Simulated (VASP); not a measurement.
# Settings for Te: binding of two layers

Te, sheet, 4 atoms in the cell. VdW-DF-cx; PAW potentials Te (PBE set). VASP 6.6.1.

Wanted: binding curve within 0.003 eV per cell.

Starting cell: layer relaxed first with the same functional; Shift of the second layer (fractional): 0.5, 0.

The series start from vacuum (Å): 14; Cutoff ENCUT (eV): 230; k spacing (1/Å): 0.3; SCF threshold EDIFF (eV): 1e-6; PREC: Accurate; LREAL: .FALSE.. Each series keeps the choices made before it, and each single choice may use up half of a tolerance. Times cover all steps of a run.

## Vacuum (Å)

| Vacuum (Å) | Binding curve, largest deviation (eV per cell) |
|---|---|
| 6 | 0.4598 |
| 9 | 0.0025 |
| 14 | 0.0003 |
| 20 (reference) | 0.0000 |

Chosen: 14, the loosest value from which every tighter one stays within half of the tolerance.

## Cutoff ENCUT (eV)

| Cutoff ENCUT (eV) | Binding curve, largest deviation (eV per cell) |
|---|---|
| 140 | 0.0091 |
| 180 | 0.0022 |
| 200 | 0.0016 |
| 230 | 0.0008 |
| 260 | 0.0002 |
| 320 (reference) | 0.0000 |

Chosen: 230.

## k spacing (1/Å)

| k spacing (1/Å) | Binding curve, largest deviation (eV per cell) |
|---|---|
| 0.8 | 0.8839 |
| 0.5 | 0.0903 |
| 0.3 | 0.1777 |
| 0.2 (reference) | 0.0000 |

Chosen: 0.2; the next looser run is off by more than half of the tolerance, so convergence isn't shown beyond this value.

## SCF threshold EDIFF (eV)

| SCF threshold EDIFF (eV) | Binding curve, largest deviation (eV per cell) |
|---|---|
| 0.0001 | 0.0004 |
| 1e-5 | 0.0000 |
| 1e-6 | 0.0000 |
| 1e-7 (reference) | 0.0000 |

Chosen: 0.0001.

## PREC

| PREC | Binding curve, largest deviation (eV per cell) |
|---|---|
| Accurate | 0.0000 |
| Normal | 0.0003 |

Chosen: Normal; it ran faster than the first row here, though the host's load varied.

## LREAL

| LREAL | Binding curve, largest deviation (eV per cell) | Time (s) |
|---|---|---|
| .FALSE. | 0.0000 | 73 |
| Auto | 0.0011 | 68 |

Chosen: .FALSE.; no other choice that stays within half of the tolerance saves 30 % of the time.

## All choices together

| Input | Binding curve, largest deviation (eV per cell) |
|---|---|
| program defaults, 6 A of vacuum, k spacing 0.5 1/A (naive) | 0.5093 |
| chosen settings | 0.0009 |
| reference settings throughout | 0.0000 |

The chosen settings stay within the tolerance of the reference run, but the reference itself isn't shown to be converged in: k spacing (1/Å).

Values of the reference run: Binding curve: -0.1109, -0.3354, -0.3863, -0.3836 eV per cell.

## The input

INCAR:
```
PREC = Normal ; ENCUT = 230
EDIFF = 1E-4 ; ISMEAR = 0
SIGMA = 0.05 ; LREAL = False
LASPH = True ; ALGO = Normal
NELM = 120 ; LWAVE = False
LCHARG = False ; GGA = CX
LUSE_VDW = True ; AGGAC = 0.0
KPAR = 4
```

KPOINTS:
```
Automatic mesh
0
Gamma
  11 6 1
  0 0 0
```

POSCAR.step1:
```
Te
1.0
    3.0094383655      0.0000000000      0.0000000000
    0.0000000000      5.9475523193      0.0000000000
    0.0000000000      0.0000000000     14.0000000000
Te
2
Direct
    0.0000000000      0.0000000000      0.5000000000
    0.9980460769      0.5000000000      0.5000000000
```

POSCAR.step2:
```
Te
1.0
    3.0094383655      0.0000000000      0.0000000000
    0.0000000000      5.9475523193      0.0000000000
    0.0000000000      0.0000000000     16.9999999988
Te
4
Direct
    0.0000000000      0.0000000000      0.4117647059
    0.9980460769      0.5000000000      0.4117647059
    0.5000000000      0.0000000000      0.5882352941
    1.4980460769      0.5000000000      0.5882352941
```

POSCAR.step3:
```
Te
1.0
    3.0094383655      0.0000000000      0.0000000000
    0.0000000000      5.9475523193      0.0000000000
    0.0000000000      0.0000000000     17.2999999990
Te
4
Direct
    0.0000000000      0.0000000000      0.4046242775
    0.9980460769      0.5000000000      0.4046242775
    0.5000000000      0.0000000000      0.5953757225
    1.4980460769      0.5000000000      0.5953757225
```

POSCAR.step4:
```
Te
1.0
    3.0094383655      0.0000000000      0.0000000000
    0.0000000000      5.9475523193      0.0000000000
    0.0000000000      0.0000000000     17.5999999982
Te
4
Direct
    0.0000000000      0.0000000000      0.3977272728
    0.9980460769      0.5000000000      0.3977272728
    0.5000000000      0.0000000000      0.6022727272
    1.4980460769      0.5000000000      0.6022727272
```

POSCAR.step5:
```
Te
1.0
    3.0094383655      0.0000000000      0.0000000000
    0.0000000000      5.9475523193      0.0000000000
    0.0000000000      0.0000000000     17.9000000010
Te
4
Direct
    0.0000000000      0.0000000000      0.3910614525
    0.9980460769      0.5000000000      0.3910614525
    0.5000000000      0.0000000000      0.6089385475
    1.4980460769      0.5000000000      0.6089385475
```

Commands (each step's output is kept before the next begins):
```
cat potpaw_PBE.64/Te/POTCAR > POTCAR
cp POSCAR.step1 POSCAR
mpirun -np 4 vasp_std > vasp.out
rm WAVECAR CHG
cp POSCAR.step2 POSCAR
mpirun -np 4 vasp_std > vasp.out
rm WAVECAR CHG
cp POSCAR.step3 POSCAR
mpirun -np 4 vasp_std > vasp.out
rm WAVECAR CHG
cp POSCAR.step4 POSCAR
mpirun -np 4 vasp_std > vasp.out
rm WAVECAR CHG
cp POSCAR.step5 POSCAR
mpirun -np 4 vasp_std > vasp.out
```

The chosen input took VASP 6.6.1 73 s on 4 cores (Intel Xeon Platinum 8375C @ 2.90GHz (Ice Lake)), a shared host.

## An input that fails: vacuum as thin as the gap between the layers (3 A)

It runs to its end, but against the unchanged starting input it is off by 7.7180 eV per cell in the binding curve.

Vacuum (Å): 14 becomes 3.

Changes against the starting input:
```
(POSCAR.step1)
-    0.0000000000      0.0000000000     14.0000000000
+    0.0000000000      0.0000000000      3.0000000000
(POSCAR.step2)
-    0.0000000000      0.0000000000     16.9999999988
+    0.0000000000      0.0000000000      5.9999999988
-    0.0000000000      0.0000000000      0.4117647059
-    0.9980460769      0.5000000000      0.4117647059
-    0.5000000000      0.0000000000      0.5882352941
-    1.4980460769      0.5000000000      0.5882352941
+    0.0000000000      0.0000000000      0.2500000000
+    0.9980460769      0.5000000000      0.2500000000
+    0.5000000000      0.0000000000      0.7500000000
+    1.4980460769      0.5000000000      0.7500000000
(POSCAR.step3)
-    0.0000000000      0.0000000000     17.2999999990
+    0.0000000000      0.0000000000      6.2999999990
-    0.0000000000      0.0000000000      0.4046242775
-    0.9980460769      0.5000000000      0.4046242775
-    0.5000000000      0.0000000000      0.5953757225
-    1.4980460769      0.5000000000      0.5953757225
+    0.0000000000      0.0000000000      0.2380952381
+    0.9980460769      0.5000000000      0.2380952381
+    0.5000000000      0.0000000000      0.7619047619
+    1.4980460769      0.5000000000      0.7619047619
(POSCAR.step4)
-    0.0000000000      0.0000000000     17.5999999982
+    0.0000000000      0.0000000000      6.5999999982
-    0.0000000000      0.0000000000      0.3977272728
-    0.9980460769      0.5000000000      0.3977272728
-    0.5000000000      0.0000000000      0.6022727272
-    1.4980460769      0.5000000000      0.6022727272
+    0.0000000000      0.0000000000      0.2272727273
+    0.9980460769      0.5000000000      0.2272727273
+    0.5000000000      0.0000000000      0.7727272727
+    1.4980460769      0.5000000000      0.7727272727
(POSCAR.step5)
-    0.0000000000      0.0000000000     17.9000000010
+    0.0000000000      0.0000000000      6.9000000010
-    0.0000000000      0.0000000000      0.3910614525
-    0.9980460769      0.5000000000      0.3910614525
-    0.5000000000      0.0000000000      0.6089385475
-    1.4980460769      0.5000000000      0.6089385475
+    0.0000000000      0.0000000000      0.2173913043
+    0.9980460769      0.5000000000      0.2173913043
+    0.5000000000      0.0000000000      0.7826086957
+    1.4980460769      0.5000000000      0.7826086957
```
